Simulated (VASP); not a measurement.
# LuP (Fm-3m) in VASP: further runs, part 2 of 2

VASP 6.6.1.

## (3) Single point, r2SCAN

This run uses another cell than the first one, of 21.63 Å³/atom.

File POSCAR:

```
LuP
1.0
    0.0000000000      2.7861922800      2.7861922800
    2.7861922800      0.0000000000      2.7861922800
    2.7861922800      2.7861922800      0.0000000000
Lu P
1 1
Direct
    0.0000000000      0.0000000000      0.0000000000
    0.5000000000      0.5000000000      0.5000000000
```

File INCAR.step1:

```
SYSTEM = LuP
ALGO = Normal ; EDIFF = 1E-4
ENCUT = 520 ; GGA = PE
ISMEAR = 1 ; LASPH = .TRUE.
LCHARG = .FALSE. ; LREAL = .FALSE.
LWAVE = .TRUE. ; NBANDS = 22
NELM = 60 ; PREC = Accurate
SIGMA = 0.1
```

File INCAR.step2:

```
SYSTEM = LuP
ALGO = Normal ; EDIFF = 1E-6
ENCUT = 520 ; ISIF = 2
ISMEAR = 1 ; ISTART = 1
LASPH = .TRUE. ; LCHARG = .FALSE.
LMIXTAU = .TRUE. ; LREAL = .FALSE.
LWAVE = .FALSE. ; METAGGA = R2SCAN
NBANDS = 22 ; NELM = 60
PREC = Accurate ; SIGMA = 0.1
```

File KPOINTS:

```
k-points
0
G
  7 7 7
  0 0 0
```

Potentials or basis: VASP PAW PBE potentials, release 64 (Lu, P).

On the command line:

```bash
cat potpaw_PBE.64/Lu/POTCAR potpaw_PBE.64/P/POTCAR > POTCAR
cp INCAR.step1 INCAR
mpirun -np 1 vasp_std > vasp.out
cp INCAR.step2 INCAR
mpirun -np 1 vasp_std > vasp.out
```

It took 3.2 min on 1 thread of AMD EPYC 7R13, shared host; peak memory 0.16 GiB.

Results (log left out):

```
Free energy            : -50.6208 eV
Pressure               : -2.1 GPa
Band gap on the k mesh : zero (bands 15 and 16 overlap by 0.65 eV)
```

Levels at points of the mesh, in eV from the Fermi level:
| k point | band 13 | band 14 | band 15 | band 16 | band 17 | band 18 |
| --- | --- | --- | --- | --- | --- | --- |
| (0.00, 0.00, 0.00) | 0.65 | 0.65 | 0.65 | 2.06 | 2.06 | 2.06 |

Caveat: the PAW data sets were made with another functional, which shifts forces and pressure a little; spin-orbit coupling is left out, which moves the levels of the heavy elements.

## (4) Single point, r2SCAN

This run uses another cell than the first one, of 22.19 Å³/atom.

File POSCAR:

```
LuP
1.0
    0.0000000000      2.8101092633      2.8101092633
    2.8101092633      0.0000000000      2.8101092633
    2.8101092633      2.8101092633      0.0000000000
Lu P
1 1
Direct
    0.0000000000      0.0000000000      0.0000000000
    0.5000000000      0.5000000000      0.5000000000
```

File INCAR.step1:

```
  PREC = Accurate
  ENCUT = 520
  ISMEAR = 1
  SIGMA = 0.1
  LREAL = False
  LASPH = True
  NELM = 60
  NBANDS = 22
  GGA = PE
  ALGO = Normal
  EDIFF = 1E-4
  LWAVE = True
  LCHARG = False
```

File INCAR.step2:

```
  PREC = Accurate
  ENCUT = 520
  EDIFF = 1E-7
  ISMEAR = 1
  SIGMA = 0.1
  LREAL = False
  LASPH = True
  NELM = 60
  ALGO = Normal
  ISIF = 2
  LWAVE = False
  LCHARG = False
  METAGGA = R2SCAN
  LMIXTAU = True
  NBANDS = 22
  ISTART = 1
```

File KPOINTS:

```
Automatic mesh
0
Gamma
  7 7 7
```

On the command line:

```bash
cat potpaw_PBE.64/Lu/POTCAR potpaw_PBE.64/P/POTCAR > POTCAR
cp INCAR.step1 INCAR
mpirun -np 1 vasp_std > vasp.out
cp INCAR.step2 INCAR
mpirun -np 1 vasp_std > vasp.out
```

It took 3.8 min on 1 thread of AMD EPYC 7R13, shared host; peak memory 0.16 GiB.

It converged, with:

```
Free energy            : -50.6000 eV
Pressure               : -4.2 GPa
Band gap on the k mesh : zero (bands 15 and 16 overlap by 0.53 eV)
```

Levels at points of the mesh, in eV from the Fermi level:
```tsv
k point	band 11	band 12	band 13	band 14	band 15	band 16	band 17	band 18	band 19	band 20
(0.00, 0.00, 0.00)	-4.68	-4.68	0.54	0.54	0.54	2.01	2.01	2.01	2.73	2.73
```

Caveat: the cell stands under tension; the PAW data sets were made with another functional, which shifts forces and pressure a little; spin-orbit coupling is left out, which moves the levels of the heavy elements.

## (5) Single point, r2SCAN

This run uses another cell than the first one, of 22.75 Å³/atom.

File POSCAR:

```
LuP
1.0
    0.0000000000      2.8336259154      2.8336259154
    2.8336259154      0.0000000000      2.8336259154
    2.8336259154      2.8336259154      0.0000000000
Lu P
1 1
Direct
    0.0000000000      0.0000000000      0.0000000000
    0.5000000000      0.5000000000      0.5000000000
```

File INCAR.step1:

```
SYSTEM = LuP
  PREC = Accurate
  ENCUT = 520
  ISMEAR = 1
  SIGMA = 0.1
  LREAL = .FALSE.
  LASPH = .TRUE.
  NELM = 100
  NBANDS = 22
  GGA = PE
  ALGO = Normal
  EDIFF = 1E-4
  LWAVE = .TRUE.
  LCHARG = .FALSE.
```

File INCAR.step2:

```
SYSTEM = LuP
  PREC = Accurate
  ENCUT = 520
  EDIFF = 1E-6
  ISMEAR = 1
  SIGMA = 0.1
  LREAL = .FALSE.
  LASPH = .TRUE.
  NELM = 100
  ALGO = Normal
  ISIF = 2
  LWAVE = .FALSE.
  LCHARG = .TRUE.
  METAGGA = R2SCAN
  LMIXTAU = .TRUE.
  LELF = .TRUE.
  LVHAR = .TRUE.
  NBANDS = 22
  ISTART = 1
```

File KPOINTS:

```
Automatic mesh
0
G
  7 7 7
  0 0 0
```

Potentials or basis: VASP PAW PBE potentials, release 64 (Lu, P).

On the command line:

```bash
cat potpaw_PBE.64/Lu/POTCAR potpaw_PBE.64/P/POTCAR > POTCAR
cp INCAR.step1 INCAR
mpirun -np 1 vasp_std > vasp.out
cp INCAR.step2 INCAR
mpirun -np 1 vasp_std > vasp.out
```

OUTCAR:

```text
SYSTEM = LuP
   PREC = Accurate
   ENCUT = 520
   EDIFF = 1E-6
   ISMEAR = 1
   LREAL = .FALSE.
   LASPH = .TRUE.
   NELM = 100
   ISIF = 2
   METAGGA = R2SCAN
   ISTART = 1

 ion  position               nearest neighbor table
   1  0.000  0.000  0.000-   2 2.83   2 2.83   2 2.83   2 2.83   2 2.83   2 2.83
   2  0.500  0.500  0.500-   1 2.83   1 2.83   1 2.83   1 2.83   1 2.83   1 2.83

  LATTYP: Found a face centered cubic cell.
 ALAT       =     5.6672518308

  Lattice vectors:

 A1 = (   0.0000000000,   2.8336259154,   2.8336259154)
 A2 = (   2.8336259154,   0.0000000000,   2.8336259154)
 A3 = (   2.8336259154,   2.8336259154,   0.0000000000)

Analysis of symmetry for initial positions (statically):
=====================================================================
 Subroutine PRICEL returns:
 Original cell was already a primitive cell.

 Routine SETGRP: Setting up the symmetry group for a
 face centered cubic supercell.

 Subroutine GETGRP returns: Found 48 space group operations
 (whereof 48 operations were pure point group operations)
 out of a pool of 48 trial point group operations.

[... 153 lines left out ...]
  ---------------------------------------------------
  free energy    TOTEN  =       -50.56507120 eV

  energy without entropy =      -50.56461039  energy(sigma->0) =      -50.56491759

 E-fermi :   3.5588     XC(G=0): -11.2446

 val. band max:        3.3187387712   @ k =   0.1429   0.1429   0.0000
 cond. band min:       3.5592262261   @ k =   0.4286   0.4286   0.0000
 fundamental gap:      0.2404874549
 Fermi energy:         3.5588046932

 k-point     1 :       0.0000    0.0000    0.0000
  band No.  band energies     occupation
      1     -54.1193      2.00000
      2     -24.0681      2.00000
      3     -24.0680      2.00000
      4     -24.0680      2.00000
      5      -7.6451      2.00000
      6      -1.3634      2.00000
[... 489 lines left out ...]
     21      12.2316      0.00000
     22      13.6665      0.00000

------------------------ aborting loop because EDIFF is reached ----------------------------------------

  FORCE on cell =-STRESS in cart. coord.  units (eV):
  Direction    XX          YY          ZZ          XY          YZ          ZX
  --------------------------------------------------------------------------------------
  -------------------------------------------------------------------------------------
  Total       -1.7308670     -1.7308670     -1.7308670      0.0000000      0.0000000      0.0000000
  in kB      -60.9420054    -60.9420054    -60.9420054      0.0000000      0.0000000      0.0000000
  external PRESSURE =     -60.9420054 kB  Pullay stress =       0.0000000 kB

 VOLUME and BASIS-vectors are now :
 -----------------------------------------------------------------------------
  energy-cutoff  :      520.00
  volume of cell :       45.50
      direct lattice vectors                 reciprocal lattice vectors
     0.000000000  2.833625915  2.833625915    -0.176452367  0.176452367  0.176452367
     2.833625915  0.000000000  2.833625915     0.176452367 -0.176452367  0.176452367
     2.833625915  2.833625915  0.000000000     0.176452367  0.176452367 -0.176452367

 POSITION                                       TOTAL-FORCE (eV/Angst)
 -----------------------------------------------------------------------------------
      0.00000      0.00000      0.00000        -0.000000      0.000000      0.000000
      2.83363      2.83363      2.83363         0.000000     -0.000000     -0.000000
 -----------------------------------------------------------------------------------
    total drift:                               -0.000000      0.000000      0.000000

  FREE ENERGIE OF THE ION-ELECTRON SYSTEM (eV)
  ---------------------------------------------------
  free  energy   TOTEN  =       -50.5650711955 eV

  energy  without entropy=      -50.5646103863  energy(sigma->0) =      -50.56491759
```

Wall time 3.2 min (1 thread of AMD EPYC 7R13, shared host); peak memory 0.16 GiB.

Results:

* Free energy: -50.5651 eV
* Pressure: -6.1 GPa
* Band gap on the k mesh: zero (bands 15 and 16 overlap by 0.42 eV)

Caveat: the cell stands under tension; the PAW data sets were made with another functional, which shifts forces and pressure a little; spin-orbit coupling is left out, which moves the levels of the heavy elements.

## (6) Overview

```tsv
cell	gap on the mesh (eV)	pressure (GPa)
a = 3.906 Å, angles 60.0°, 2 atoms	none	0.2
a = 3.940 Å, angles 60.0°, 2 atoms	none	-2.1
a = 3.974 Å, angles 60.0°, 2 atoms	none	-4.2
a = 4.007 Å, angles 60.0°, 2 atoms	none	-6.1
```

Alike in all rows: task single point; level r2SCAN; potentials or basis VASP PAW PBE potentials, release 64 (Lu, P); no spin polarisation; k mesh 7 × 7 × 7; cutoff (eV) 520; smearing methfessel-paxton 0.1 eV.

Caveats: the PAW data sets were made with another functional, which shifts forces and pressure a little; spin-orbit coupling is left out, which moves the levels of the heavy elements; the cell stands under tension (at least some runs).

Absolute energies hang on the potentials; compare differences alone.
